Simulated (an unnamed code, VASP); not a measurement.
# Si113Ge28 (amorphous Si0.8Ge0.2) in two plane-wave programs

One calculation is typed for both programs; each brings its own data sets. How far apart do they land? The cell is taken from a series of runs on this material, whose earlier steps may have relaxed, scaled, displaced or heated it; both programs get it as it stands.

Main program and level: unnamed code; plane waves, with VASP 6.6.1 beside it; LDA.

## Step 1: Set-up

The cell holds 141 atoms: 113 Si and 28 Ge. Its edges and angles: a = 14.380 Å, b = 14.380 Å, c = 14.380 Å, α = 90.0°, β = 90.0°, γ = 90.0°. As first built, before any earlier steps moved the atoms or strained the cell (in the runner's words): 141 atoms (113 Si, 28 Ge) placed at random at 2.91 g/cm^3, melted at 3500 K for 10 ps at fixed volume with the Tersoff potential (Tersoff, Phys. Rev. B 39, 5566 (1989)). Quenched from 3500 K to 300 K at 10 K/ps and fixed volume, held 5 ps, then minimised at fixed cell.

## Step 2: VASP: single point, LDA

A single point takes one fixed geometry, so differences don't come from the geometry; what else differs is listed under the comparison.

Lines of VASP's logs that name or quote its potential files are left out.

Input file INCAR:

```
SYSTEM = Si113Ge28
PREC = Accurate
ENCUT = 410
EDIFF = 1E-06
NELM = 120
ISMEAR = -1
SIGMA = 0.025
LREAL = Auto
ALGO = Normal
GGA = PW92
NBANDS = 520
LORBIT = 11
LWAVE = .FALSE.
LCHARG = .FALSE.
ISIF = 2
LASPH = .TRUE.
GGA_COMPAT = .FALSE.
```

Input file POSCAR:

```
Si113Ge28
1.0
   14.3798000000      0.0000000000      0.0000000000
    0.0000000000     14.3798000000      0.0000000000
    0.0000000000      0.0000000000     14.3798000000
Si Ge
113 28
Direct
    0.0758900000      0.1497100000      0.4133200000
    0.1324600000      0.6431100000      0.4142900000
    0.5854100000      0.5997800000      0.5875900000
    0.0574500000      0.2995300000      0.3461400000
    0.7425800000      0.9466800000      0.2161400000
    0.4379000000      0.8394500000      0.9894700000
    0.9154500000      0.3509900000      0.2849600000
    0.0907200000      0.0995800000      0.6940100000
    0.2976700000      0.0836600000      0.9668200000
    0.1647200000      0.3261200000      0.2294600000
    0.3449700000      0.0934800000      0.8119800000
    0.4379100000      0.6126800000      0.3698400000
    0.8231500000      0.3649900000      0.5310600000
    0.3094500000      0.3639800000      0.9755600000
    0.1346000000      0.0519800000      0.9600000000
    0.1660900000      0.9260400000      0.1835600000
    0.6017000000      0.7753600000      0.6068400000
    0.6958800000      0.0698500000      0.3269400000
    0.2139300000      0.8017000000      0.5683400000
    0.6481900000      0.2040900000      0.2205000000
    0.1134700000      0.8238200000      0.4302200000
    0.1739200000      0.8075700000      0.0699600000
    0.8818100000      0.0979300000      0.8663200000
    0.9658300000      0.7171400000      0.6167300000
    0.4450800000      0.2015200000      0.2906900000
    0.4622200000      0.2622800000      0.6482900000
    0.5468900000      0.4701600000      0.3348100000
    0.9568300000      0.9826200000      0.6412200000
    0.2673800000      0.5698200000      0.2133000000
    0.6010400000      0.9277000000      0.5428000000
[... 105 atom lines left out ...]
    0.2817700000      0.5027200000      0.7136600000
    0.2304000000      0.6813800000      0.8906700000
    0.6962800000      0.9754200000      0.7862000000
    0.6806300000      0.2919300000      0.5871500000
    0.0779100000      0.6701100000      0.0610700000
    0.6922000000      0.3493300000      0.9994500000
```

Input file KPOINTS:

```
Automatic mesh
0
Gamma
1 1 1
0 0 0
```

PAW data sets: Si and Ge_d (LDA family, release 64).

The run is started by

```sh
> export OMP_NUM_THREADS=3
> mpirun -np 1 vasp_gam
```

Numbers of over 12 decimals in the logs are rounded to 6 here.

The program printed:

```text
[banner, memory and clock lines left out]
running    1 mpi-ranks, on    1 nodes
[...]
Offloading initialized ...    1 GPUs detected
[...]
|                                                                             |
|               ----> ADVICE to this user running VASP <----                  |
|                                                                             |
|     You enforced a specific xc type in the INCAR file but a different       |
|     [... a line on the potential file left out ...]
|     I HOPE YOU KNOW WHAT YOU ARE DOING!                                     |
|                                                                             |

 LDA part: xc-table for (Slater(with rela. corr.)+PW92), standard interpolation
 POSCAR, INCAR and KPOINTS ok, starting setup
[...]
entering main loop
       N       E                     dE             d eps       ncg     rms          rms(c)
DAV:   1     0.139007003957E+05    0.13901E+05   -0.26169E+05  1168   0.244E+03
DAV:   2     0.228877922346E+04   -0.11612E+05   -0.11251E+05  1040   0.663E+02
DAV:   3    -0.407454291216E+03   -0.26962E+04   -0.25230E+04  1216   0.220E+02
DAV:   4    -0.778517774502E+03   -0.37106E+03   -0.35354E+03  1312   0.843E+01
[...]
DAV:  18    -0.782246390673E+03    0.44628E-05   -0.51614E-05  1272   0.170E-02    0.182E-02
DAV:  19    -0.782246390293E+03    0.37958E-06   -0.10717E-05  1208   0.110E-02    0.935E-03
DAV:  20    -0.782246390345E+03   -0.51805E-07   -0.28463E-06   808   0.567E-03
   1 F= -.78224639E+03 E0= -.78219169E+03  d E =-.109404E+00
```

Parts of OUTCAR (step 2):

```text
  FREE ENERGIE OF THE ION-ELECTRON SYSTEM (eV)
  ---------------------------------------------------
  free  energy   TOTEN  =      -782.2463903451 eV

  energy  without entropy=     -782.1369859777  energy(sigma->0) =     -782.19168816
```

The gap is under twice the smearing width, so the edge states are partly filled and the run can't tell a small gap from a semimetal.

## Step 3: unnamed code: single point, LDA

The unnamed code runs on its default PAW (the set named soft_2) files.

The same cell, functional (in two slightly different forms), mesh and smearing now go to the unnamed code, which takes its cutoff from its data sets.

Input file input.yaml:

```yaml
crystal:
  lattice:
    - [14.3798, 0.0, 0.0]
    - [0.0, 14.3798, 0.0]
    - [0.0, 0.0, 14.3798]
  atoms:
    - { symbol: Si, position: [0.07589, 0.14971, 0.41332] }
    - { symbol: Si, position: [0.13246, 0.64311, 0.41429] }
    - { symbol: Si, position: [0.58541, 0.59978, 0.58759] }
    - { symbol: Si, position: [0.05745, 0.29953, 0.34614] }
    - { symbol: Si, position: [0.74258, 0.94668, 0.21614] }
    - { symbol: Si, position: [0.4379, 0.83945, 0.98947] }
    - { symbol: Si, position: [0.91545, 0.35099, 0.28496] }
    - { symbol: Si, position: [0.09072, 0.09958, 0.69401] }
    - { symbol: Si, position: [0.29767, 0.08366, 0.96682] }
    - { symbol: Si, position: [0.16472, 0.32612, 0.22946] }
    - { symbol: Si, position: [0.34497, 0.09348, 0.81198] }
    - { symbol: Si, position: [0.43791, 0.61268, 0.36984] }
    - { symbol: Si, position: [0.82315, 0.36499, 0.53106] }
    - { symbol: Si, position: [0.30945, 0.36398, 0.97556] }
    - { symbol: Si, position: [0.1346, 0.05198, 0.96] }
    - { symbol: Si, position: [0.16609, 0.92604, 0.18356] }
    - { symbol: Si, position: [0.6017, 0.77536, 0.60684] }
    - { symbol: Si, position: [0.69588, 0.06985, 0.32694] }
    - { symbol: Si, position: [0.21393, 0.8017, 0.56834] }
    - { symbol: Si, position: [0.64819, 0.20409, 0.2205] }
    - { symbol: Si, position: [0.11347, 0.82382, 0.43022] }
    - { symbol: Si, position: [0.17392, 0.80757, 0.06996] }
    - { symbol: Si, position: [0.88181, 0.09793, 0.86632] }
    - { symbol: Si, position: [0.96583, 0.71714, 0.61673] }
    - { symbol: Si, position: [0.44508, 0.20152, 0.29069] }
    - { symbol: Si, position: [0.46222, 0.26228, 0.64829] }
    - { symbol: Si, position: [0.54689, 0.47016, 0.33481] }
    - { symbol: Si, position: [0.95683, 0.98262, 0.64122] }
    - { symbol: Si, position: [0.26738, 0.56982, 0.2133] }
    - { symbol: Si, position: [0.60104, 0.9277, 0.5428] }
[... 105 atom lines left out ...]
    - { symbol: Ge, position: [0.28177, 0.50272, 0.71366] }
    - { symbol: Ge, position: [0.2304, 0.68138, 0.89067] }
    - { symbol: Ge, position: [0.69628, 0.97542, 0.7862] }
    - { symbol: Ge, position: [0.68063, 0.29193, 0.58715] }
    - { symbol: Ge, position: [0.07791, 0.67011, 0.06107] }
    - { symbol: Ge, position: [0.6922, 0.34933, 0.99945] }
kpoints:
  mp_grid: { grid: [1, 1, 1] }
hamiltonian:
  xc: lda
scf:
  occupations: { method: fermi_dirac, width: 0.025 }
output:
  forces: true
```

The run is started by

```sh
> dft run input.yaml --threads 8 --pin off --max-ram 15872MiB --backend cpu --events-out ev --progress --plain --runs-dir out
```

The program printed:

```text
Engine: dft, aarch64-unknown-linux-gnu
Pseudopotentials: kind: paw
Pseudopotential: Si, paw, valence charge 4, recommended cutoff 420 eV (normal), Si.paw
Pseudopotential: Ge, paw, valence charge 14, recommended cutoff 420 eV (normal), Ge.paw
Functional definition: SPW92
  exchange = slater_x
  correlation = pw_c
Crystal: 141 atoms, lattice volume = 2973.436 Å³
Basis set: ecut = 420 eV, 57873 PW (Γ)
Bands: 563, of which v1, the nominal top of the filled ones, is band 422 counted from 1 (421 counted from 0)
Symmetry: 1 space group operations
Space group: P1 (ITA 1), of the structure as read, at distance tolerance 1.4e-4 Å
k-points: 1
Non-local potential: Si, projectors of the file, l = 0: 2, l = 1: 2, l = 2: 2
Non-local potential: Ge, projectors of the file, l = 0: 2, l = 1: 2, l = 2: 3, l = 3: 1
PAW form: soft (Blöchl's): semilocal exchange-correlation on the pseudo side does not see the compensation charge
PAW frozen core: Si, regenerated for the run's functional, and the local potential with it (the file was generated under x = pbe(κ = 0.804, μ = 0.219515), c = pbe(β = 0.066725))
PAW frozen core: Ge, regenerated for the run's functional, and the local potential with it (the file was generated under x = pbe(κ = 0.804, μ = 0.219515), c = pbe(β = 0.066725))
PAW one-centre angular grid: Si, 110 points (default); XC on 64 Gauss nodes
PAW one-centre angular grid: Ge, 590 points (default); XC on 64 Gauss nodes
Initial density: superposition of atomic densities (neutral atoms: chi_scale 0, normalization atom), corrected by the library's trained network
Initial wavefunctions: pseudopotential atomic-orbital guess
Functional: x = slater, c = lda
SCF iter   1: F=—  HF=-186781.415514 eV  |F-HF|=—  |Δ(HF+E_count)|=         —  Δρ=5.01e-3  dr2=1.81e0  ethr=1.77e-3  ⟨swp⟩=7.0  Hψ=2350  notcnv=0  defer=45
preconditioner: auto → Kerker (q_TF=auto, 2.212 Å⁻¹)  [metal: Δε(μ)=0.017 eV  Ē_g=7.537 eV  σ=0.025 eV  W_gap=0.17  n_scr=514 (ndim 8)  ℏωp=16.2 eV  f_vac=0.008  D(μ)=48.63/eV (n_scr^D=250)]
SCF iter   2: F=—  HF=-186781.198667 eV  |F-HF|=—  |Δ(HF+E_count)|=   2.17e-1  Δρ=2.84e-3  dr2=5.54e-1  ethr=2.14e-4  ⟨swp⟩=1.0  Hψ=648  notcnv=0  defer=107
SCF iter   3: F=—  HF=-186781.098456 eV  |F-HF|=—  |Δ(HF+E_count)|=   1.00e-1  Δρ=5.97e-4  dr2=4.55e-2  ethr=6.56e-5  ⟨swp⟩=2.0  Hψ=553  notcnv=0  defer=116
SCF iter   4: F=—  HF=-186781.094102 eV  |F-HF|=—  |Δ(HF+E_count)|=   4.35e-3  Δρ=3.03e-4  dr2=8.66e-3  ethr=5.39e-6  ⟨swp⟩=2.0  Hψ=853  notcnv=0  defer=118
SCF iter   5: F=—  HF=-186781.091516 eV  |F-HF|=—  |Δ(HF+E_count)|=   2.59e-3  Δρ=1.54e-4  dr2=4.04e-3  ethr=1.03e-6  ⟨swp⟩=2.0  Hψ=866  notcnv=0  defer=118
SCF iter   6: F=—  HF=-186781.090917 eV  |F-HF|=—  |Δ(HF+E_count)|=   6.00e-4  Δρ=4.93e-5  dr2=6.50e-4  ethr=4.79e-7  ⟨swp⟩=2.0  Hψ=822  notcnv=0  defer=118
SCF iter   7: F=—  HF=-186781.090834 eV  |F-HF|=—  |Δ(HF+E_count)|=   8.32e-5  Δρ=1.95e-5  dr2=9.06e-5  ethr=7.70e-8  ⟨swp⟩=2.0  Hψ=495  notcnv=0  defer=118
SCF iter   8: F=—  HF=-186781.088982 eV  |F-HF|=—  |Δ(HF+E_count)|=   1.85e-3  Δρ=1.23e-5  dr2=1.72e-5  ethr=1.07e-8  ⟨swp⟩=2.0  Hψ=663  notcnv=0  defer=118
SCF iter   9: F=—  HF=-186781.088978 eV  |F-HF|=—  |Δ(HF+E_count)|=   3.97e-6  Δρ=5.55e-6  dr2=5.16e-6  ethr=2.04e-9  ⟨swp⟩=2.0  Hψ=867  notcnv=0  defer=118
SCF iter  10: F=—  HF=-186781.088978 eV  |F-HF|=—  |Δ(HF+E_count)|=   6.85e-7  Δρ=2.12e-6  dr2=9.07e-7  ethr=6.12e-10  ⟨swp⟩=2.0  Hψ=868  notcnv=0  defer=118
SCF iter  11: F=—  HF=-186781.088978 eV  |F-HF|=—  |Δ(HF+E_count)|=   7.02e-8  Δρ=7.96e-7  dr2=1.39e-7  ethr=1.07e-10  ⟨swp⟩=2.0  Hψ=505  notcnv=0  defer=118
SCF iter  12: F=-186781.088978 eV  HF=-186781.088978 eV  |F-HF|=1.39e-8  |Δ(HF+E_count)|=   6.26e-9  Δρ=3.93e-7  dr2=1.75e-8  ethr=1.18e-11  ⟨swp⟩=3.0  Hψ=1261  notcnv=0
SCF 1 converged in 12 iterations: F = -186781.088978 eV  dr2 = 1.75e-8
  greatest PAW one-centre occupation: 0.998 electrons in one spin orbital (limit 2), on the Ge atom at site 125 (counted from 0), in its partial waves of l = 2
SCF converged after 12 iterations
Free energy (F): -186781.088978 eV
Harris-Foulkes:  -186781.088978 eV  (|F-HF|=1.39e-8)
Internal energy: -186780.979542 eV  (E = F + TS)
E sigma→0 (E₀):  -186781.034260 eV
Entropy (-TS):   -0.109435 eV (-0.776 meV/atom)
Fermi energy:    6.389836 eV
--- Per-component energies (eV) ---
  E_band       = -4442.872323
  E_kinetic    = 7641.659840
  E_local      = -96668.115329  (includes V_loc(G=0)·N_el)
  E_nonlocal   = 14822.992880
  E_hartree    = 43020.283488
  E_xc         = -8275.040640
  E_vxc        = -7117.532024  (∫ρ·V_xc dr)
  E_paw        = -109258.249310  (= ΣΔE_a)
  E_vpaw       = -9162.440178  (= ΣTr[D̂ρ^β])
  E_aug_tail   = 0.008628  (compensation charges beyond the density's cutoff)
  E_ewald      = -38127.481606
  E_core_change = 62.962506  (= ΣΔE_core)
  E_smearing   = -0.109435  (= −TS)
  E_closure    = 0.000000  (closes the sum)
  Σ components = -186781.088978   (vs F -186781.088978, Δ=0.00e0)
--- Forces (eV/Å), atoms counted from 1 ---
  atom   1  Si    -0.04771049    -0.17480185    -0.32533832
  atom   2  Si    -0.19238049     0.40376900     0.14602811
  atom   3  Si    -0.37059032    -0.32041655     0.03057086
  atom   4  Si    -0.10252662    -0.06312241     0.41556423
  atom   5  Si     0.12582738    -0.00502346     0.32789060
  atom   6  Si     0.02633170     0.03191771     0.00029697
  atom   7  Si     0.05452500     0.04267299    -0.07489473
  atom   8  Si    -0.02361662     0.14809352     0.12247624
  atom   9  Si     0.09550415    -0.14086174     0.05132329
  atom  10  Si     0.04870986    -0.10836914     0.01181276
  atom  11  Si    -0.06552362     0.07302775    -0.08403489
  atom  12  Si    -0.07904632     0.08162918    -0.13359674
  atom  13  Si    -0.12156377    -0.19434532    -0.29131824
  atom  14  Si     0.20958330     0.40068818    -0.17566426
  atom  15  Si     0.16278843     0.02614815     0.20731200
  atom  16  Si     0.04170193    -0.03388352     0.10768414
  atom  17  Si    -0.07656914     0.02477948     0.12786358
  atom  18  Si     0.44171252    -0.08354805     0.00816729
  atom  19  Si    -0.15882634    -0.41205159    -0.21238037
  atom  20  Si     0.00612921    -0.13651189     0.41500370
  atom  21  Si    -0.14225093    -0.17330396     0.13213374
  atom  22  Si     0.05920976     0.14545417     0.11353279
  atom  23  Si     0.35953997     0.17769561     0.13302761
  atom  24  Si    -0.03747344     0.14276137    -0.00521818
[...]
atom 134  Ge     0.08816796    -0.09534972     0.33179795
  atom 135  Ge     0.13431232    -0.01377488     0.10213103
  atom 136  Ge    -0.25095983     0.00587748     0.68360074
  atom 137  Ge     0.09581028    -0.51445785    -0.31341595
  atom 138  Ge     0.07058653    -0.05649728     0.09202758
  atom 139  Ge     0.36890885     0.29430702     0.21912454
  atom 140  Ge    -0.21110794    -0.05843178    -0.17313329
  atom 141  Ge    -0.16816457     0.09441190    -0.02277655
  max |Σ_I F_I| component: 4.41e-5 eV/Å
```

Wall time 32 s (8 threads of Arm Neoverse V1, shared host); peak memory 4 GiB.

## Step 4: Differences

Known differences besides the potentials themselves: the two LDA forms differ slightly; the cutoff is 420 eV in the unnamed code and 410 eV in VASP (PREC = Accurate, projectors in real space); VASP's log shows a relativistic correction to its local exchange, the unnamed code's none. Total energies have different zeros and are not compared.

Forces on 9 of the 141 atoms, those with the largest forces and the largest differences (eV/Å; atoms numbered as in POSCAR):

```csv
atom,"unnamed code x, y, z","VASP x, y, z"
Si41,"0.178, 0.524, -0.265","0.180, 0.524, -0.265"
Si46,"0.456, 0.598, -0.443","0.457, 0.601, -0.446"
Si55,"-0.621, -0.875, 0.214","-0.626, -0.877, 0.216"
Si96,"0.597, -0.552, -0.364","0.599, -0.555, -0.364"
Si99,"-0.422, 0.243, 0.419","-0.422, 0.242, 0.421"
Ge123,"-0.460, 0.039, 0.437","-0.465, 0.043, 0.443"
Ge132,"0.015, -0.032, -0.101","0.012, -0.023, -0.102"
Ge136,"-0.251, 0.006, 0.684","-0.256, 0.004, 0.691"
Ge138,"0.071, -0.057, 0.092","0.078, -0.056, 0.097"
```

The forces differ by 2.3 meV/Å r.m.s., which is 1.1 % of the r.m.s. force of 0.221 eV/Å (both taken over all components).

## Step 5: Outcome

```json
{
 "r.m.s. force difference (single point, LDA)": "1.1 % of the r.m.s. force"
}
```

What this shows: The r.m.s. force difference is 1.1 % of the r.m.s. force (single point, LDA), within the 3 % picked in this series as the mark of a large difference. How closely two codes agree says nothing of how well the functional describes the real material.

[Lines on the potential files, build, host, timing and source positions are cut from VASP's logs without a mark.]

[Logs are printed without paths, hosts, clocks, repeated set-up lines and the standing remarks that a program may print on its own settings, such as how far it seeks lower states.]

[Hosts, paths, dates, database ids (printed as entryN), source tags and the programs' standing remarks are cut or masked in the printed files.]

[VASP runs that did not converge can be left out without a line of their own.]
